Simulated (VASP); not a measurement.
SrMg2:

```
Sr Mg
1.0
     3.71634    0.00000    0.00000
    -1.85817    3.21844    0.00000
     0.00000    0.00000   16.86461
Sr Mg
2 4
Direct
  0.66667 0.33333 0.75000
  0.33333 0.66667 0.25000
  0.33333 0.66667 0.57364
  0.33333 0.66667 0.92636
  0.66667 0.33333 0.07364
  0.66667 0.33333 0.42636
```

The cell comes from a database or a generator and needn't be the stable form of this composition.

Base run:

```yaml
Program: VASP 6.6.1
Functional: PBE
Potentials_or_basis: VASP PAW PBE potentials, release 64 (Sr_sv, Mg)
Cutoff: 520 eV
k_mesh: 8 × 8 × 2
Occupations: gaussian, width 0.012 eV
Spin: no spin polarisation
```

Its results: pressure -0.3 GPa; largest force 0.055 eV/Å.

Problem. The run is repeated on the same cell with these changes: functional from PBE to RPBE; occupations from gaussian, width 0.012 eV to fermi-dirac, width 0.05 eV. What comes out?

Solution. Pressure 0.6 GPa; largest force 0.066 eV/Å.

Caveats: the PAW data sets were made with another functional, which shifts forces and pressure a little (some runs).

Wall-clock times with 6 atoms in the input: PBE single point, 3.9 min; RPBE band structure, 6.6 min. They ran on one MPI rank of Intel Xeon Platinum 8488C (Sapphire Rapids). Launch command: `mpirun -np 1 vasp_std > vasp.out`. This isn't a like-for-like benchmark. The hosts were shared with other jobs.
